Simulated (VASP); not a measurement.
# AlInSb2 (P-4m2) in VASP: single point with r2SCAN

Aim: the single point of AlInSb2 with r2SCAN.

Everything below comes from runs of VASP 6.6.1. Logs are shortened: lines on timing, memory, paths and dates and some standing lists are left out, and cuts for length are marked.

## Step 1: The cell of the first run

It takes space group P-4m2 (No. 115, tetragonal). The conventional cell has a = 4.506 Å, b = 4.506 Å, c = 6.349 Å, α = 90.00°, β = 90.00°, γ = 90.00°. Within 3.6 Å of Al (site symmetry -4m2) lie 4 Sb at 2.70 Å. Within 3.7 Å of In (site symmetry -4m2) lie 4 Sb at 2.82 Å. Sb (site symmetry 2mm) has 2 Al at 2.70 Å and 2 In at 2.82 Å within 3.6 Å.

## Step 2: Single point, r2SCAN

Input file POSCAR:

```
AlInSb2
1.0
    4.5061655400      0.0000000000      0.0000000000
    0.0000000000      4.5061655400      0.0000000000
    0.0000000000      0.0000000000      6.3488229900
Al In Sb
1 1 2
Direct
    0.0000000000      0.0000000000      0.0000000000
    0.5000000000      0.5000000000      0.5000000000
    0.0000000000      0.5000000000      0.2333653700
    0.5000000000      0.0000000000      0.7666346300
```

Input file INCAR.step1:

```
SYSTEM = AlInSb2
PREC = Accurate ; ENCUT = 520
ISMEAR = 0 ; SIGMA = 0.05
LREAL = .FALSE. ; LASPH = .TRUE.
NELM = 80 ; NBANDS = 21
GGA = PE ; ALGO = Normal
EDIFF = 1E-4 ; LWAVE = .TRUE.
LCHARG = .FALSE.
```

Input file INCAR.step2:

```
SYSTEM = AlInSb2
PREC = Accurate ; ENCUT = 520
EDIFF = 1E-6 ; ISMEAR = 0
SIGMA = 0.05 ; LREAL = .FALSE.
LASPH = .TRUE. ; NELM = 80
ALGO = Normal ; ISIF = 2
LWAVE = .FALSE. ; LCHARG = .TRUE.
METAGGA = R2SCAN ; LMIXTAU = .TRUE.
LELF = .TRUE. ; LVHAR = .TRUE.
NBANDS = 21 ; ISTART = 1
```

Input file KPOINTS:

```
regular mesh
0
G
  8 8 6
  0 0 0
```

Potentials or basis: VASP PAW PBE potentials, release 64 (Al, In_d, Sb).

Started as:

```sh
> cat potpaw_PBE.64/Al/POTCAR potpaw_PBE.64/In_d/POTCAR potpaw_PBE.64/Sb/POTCAR > POTCAR
> cp INCAR.step1 INCAR
> mpirun -np 1 vasp_std > vasp.out
> cp INCAR.step2 INCAR
> mpirun -np 1 vasp_std > vasp.out
```

OUTCAR:

```text
SYSTEM = AlInSb2
   PREC = Accurate
   ENCUT = 520
   EDIFF = 1E-6
   ISMEAR = 0
   LREAL = .FALSE.
   LASPH = .TRUE.
   NELM = 80
   ISIF = 2
   METAGGA = R2SCAN
   ISTART = 1

 ion  position               nearest neighbor table
   1  0.000  0.000  0.000-   3 2.70   4 2.70   3 2.70   4 2.70
   2  0.500  0.500  0.500-   3 2.82   4 2.82   4 2.82   3 2.82
   3  0.000  0.500  0.233-   1 2.70   1 2.70   2 2.82   2 2.82
   4  0.500  0.000  0.767-   1 2.70   1 2.70   2 2.82   2 2.82

  LATTYP: Found a simple tetragonal cell.
 ALAT       =     4.5061655400
 C/A-ratio  =     1.4089191650

  Lattice vectors:

 A1 = (   4.5061655400,   0.0000000000,   0.0000000000)
 A2 = (   0.0000000000,   4.5061655400,   0.0000000000)
 A3 = (   0.0000000000,   0.0000000000,   6.3488229900)

Analysis of symmetry for initial positions (statically):
=====================================================================
 Subroutine PRICEL returns:
 Original cell was already a primitive cell.

 Routine SETGRP: Setting up the symmetry group for a
 simple tetragonal supercell.

 Subroutine GETGRP returns: Found  8 space group operations
 (whereof  8 operations were pure point group operations)
 out of a pool of 16 trial point group operations.

The static configuration has the point symmetry D_2d.

Analysis of symmetry for dynamics (positions and initial velocities):
=====================================================================
 Subroutine PRICEL returns:
 Original cell was already a primitive cell.

 Routine SETGRP: Setting up the symmetry group for a
 simple tetragonal supercell.

 Subroutine GETGRP returns: Found  8 space group operations
 (whereof  8 operations were pure point group operations)
 out of a pool of 16 trial point group operations.

The dynamic configuration has the point symmetry D_2d.

 Subroutine INISYM returns: Found  8 space group operations
 (whereof  8 operations are pure point group operations),
 and found     1 'primitive' translations

----------------------------------------------------------------------------------------

                                     Primitive cell

  volume of cell :     128.9162

  direct lattice vectors                    reciprocal lattice vectors
[... 87 lines left out ...]
   LSORBIT =      F    spin-orbit coupling
   LASPH  =      T    aspherical Exc in radial PAW
   ENCUT  =  520.0 eV  38.22 Ry    6.18 a.u.   8.38  8.38 11.80*2*pi/ulx,y,z
   NELM   =     80;   NELMIN=  2; NELMDL=  0     # of ELM steps
   EDIFF  = 0.1E-05   stopping-criterion for ELM
   LREAL  =      F    real-space projection
   EDIFFG = 0.1E-04   stopping-criterion for IOM
   NSW    =      0    number of steps for IOM
   IBRION =     -1    ionic relax: 0-MD 1-quasi-New 2-CG
   NFREE  =      0    steps in history (QN), initial steepest desc. (CG)
   ISIF   =      2    stress and relaxation
   ISYM   =      2    0-nonsym 1-usesym 2-fastsym
   POTIM  = 0.5000    time-step for ionic-motion
   TEBEG  =    0.0;   TEEND  =   0.0 temperature during run
   PSTRESS=    0.0 pullay stress
   NELECT =      26.0000    total number of electrons
   NUPDOWN=      -1.0000    fix difference up-down
   EMIN   =  10.00;   EMAX   =-10.00  energy-range for DOS
   EFERMI =   0.00;   METHOD = LEGACY
   ISMEAR =     0;   SIGMA  =   0.05  broadening in eV -4-tet -1-fermi 0-gaus
   EFERMI_NEDOS =   21; number of points for ismear=-14 and -15
   IALGO  =     38    algorithm
   IMIX   =      4    mixing-type and parameters
     AMIX     =   0.40;   BMIX     =  1.00
     AMIX_MAG =   1.60;   BMIX_MAG =  1.00
  volume/ion in A,a.u.               =      32.23       217.49
  Fermi-wavevector in a.u.,A,eV,Ry     =   0.960056  1.814244 12.540604  0.921708
  Thomas-Fermi vector in A             =   2.089307
   LORBIT       =      0    0 simple, 1 ext, 2 COOP (PROOUT), +10 PAW based schemes
   METAGGA = R2SCAN    functional components
   LHFCALC =     F    Hartree Fock is set to
   AEXX    =    0.0000 exact exchange contribution
   IVDW    =     0    specifies the selected vdW correction
   LEPSILON=     F    determine dielectric tensor
   LRPA    =     F    only Hartree local field effects (RPA)
 non-spin polarized calculation
 Gauss-broadening in eV      SIGMA  =   0.05
  energy-cutoff  :      520.00
  volume of cell :      128.92
 maximum number of plane-waves:      3515
 NGX is ok and might be reduce to    36
   NGX = 17   NGY = 17   NGZ = 23

 number of electron      26.0000011 magnetization

 Free energy of the ion-electron system (eV)
  ---------------------------------------------------
  ext. energy  EPLUGINS =         0.00000000
  ---------------------------------------------------
  free energy    TOTEN  =       -81.67916586 eV

  energy without entropy =      -81.67916586  energy(sigma->0) =      -81.67916586

 E-fermi :   4.8572     XC(G=0):  -9.0708

 val. band max:        4.5729959903   @ k =   0.0000   0.0000   0.0000
 cond. band min:       5.5079085258   @ k =   0.0000   0.0000   0.0000
 fundamental gap:      0.9349125355
 Fermi energy:         4.8571886137

 k-point     1 :       0.0000    0.0000    0.0000
  band No.  band energies     occupation
      1     -10.3971      2.00000
      2     -10.3301      2.00000
      3     -10.3301      2.00000
      4     -10.2631      2.00000
      5     -10.2560      2.00000
      6      -6.4342      2.00000
[... 565 lines left out ...]
     20      10.3894      0.00000
     21      10.4669      0.00000

 [... further k-points ...]

------------------------ aborting loop because EDIFF is reached ----------------------------------------

  FORCE on cell =-STRESS in cart. coord.  units (eV):
  Direction    XX          YY          ZZ          XY          YZ          ZX
  --------------------------------------------------------------------------------------
  -------------------------------------------------------------------------------------
  Total       -0.0719632     -0.0719632      0.0884041      0.0000000      0.0000000      0.0000000
  in kB       -0.8943622     -0.8943622      1.0986902      0.0000000      0.0000000      0.0000000
  external PRESSURE =      -0.2300114 kB  Pullay stress =       0.0000000 kB

 VOLUME and BASIS-vectors are now :
 -----------------------------------------------------------------------------
  energy-cutoff  :      520.00
  volume of cell :      128.92
      direct lattice vectors                 reciprocal lattice vectors
     4.506165540  0.000000000  0.000000000     0.221918168  0.000000000  0.000000000
     0.000000000  4.506165540  0.000000000     0.000000000  0.221918168  0.000000000
     0.000000000  0.000000000  6.348822990     0.000000000  0.000000000  0.157509510

 POSITION                                       TOTAL-FORCE (eV/Angst)
 -----------------------------------------------------------------------------------
      0.00000      0.00000      0.00000        -0.000000      0.000000      0.000000
      2.25308      2.25308      3.17441         0.000000     -0.000000      0.000000
      0.00000      2.25308      1.48160         0.000000      0.000000     -0.009025
      2.25308      0.00000      4.86723         0.000000      0.000000      0.009025
 -----------------------------------------------------------------------------------
    total drift:                                0.000000      0.000000      0.000000

  FREE ENERGIE OF THE ION-ELECTRON SYSTEM (eV)
  ---------------------------------------------------
  free  energy   TOTEN  =       -81.6791658618 eV

  energy  without entropy=      -81.6791658618  energy(sigma->0) =      -81.67916586
```

Run time: 14 min. Hardware: 1 thread of AMD EPYC 7R13, shared host; peak memory 0.34 GiB.

Results:

| Quantity | Value |
| --- | --- |
| Free energy | -81.6792 eV |
| Pressure | 0.0 GPa |
| Largest force | 0.009 eV/Å |
| Band gap on the k mesh | 0.93 eV |

Forces in eV/Å, atoms in the order of the input:
```
Al   0.000  0.000  0.000
In   0.000  0.000  0.000
Sb   0.000  0.000 -0.009
Sb   0.000  0.000  0.009
```

Levels at points of the mesh, in eV from the valence-band top:
```tsv
k point	band 10	band 11	band 12	band 13	band 14	band 15	band 16	band 17
(0.00, 0.00, 0.00)	-2.35	-0.15	0.00	0.00	0.93	1.58	1.64	3.28
(0.50, 0.00, 0.00)	-2.92	-2.68	-1.37	-0.83	2.24	2.84	4.69	4.79
(0.50, 0.50, 0.00)	-2.40	-2.26	-2.26	-2.13	1.14	1.55	1.55	2.10
(0.00, 0.00, 0.50)	-1.75	-1.75	-1.19	-1.19	1.65	1.93	3.03	3.30
(0.50, 0.00, 0.50)	-1.33	-1.02	-0.93	-0.73	0.99	1.31	3.75	3.95
(0.50, 0.50, 0.50)	-3.09	-2.91	-2.76	-2.76	4.07	4.30	4.30	4.45
```

Caveat: the PAW data sets were made with another functional, which shifts forces and pressure a little; spin-orbit coupling is left out, which moves the levels of the heavy elements.
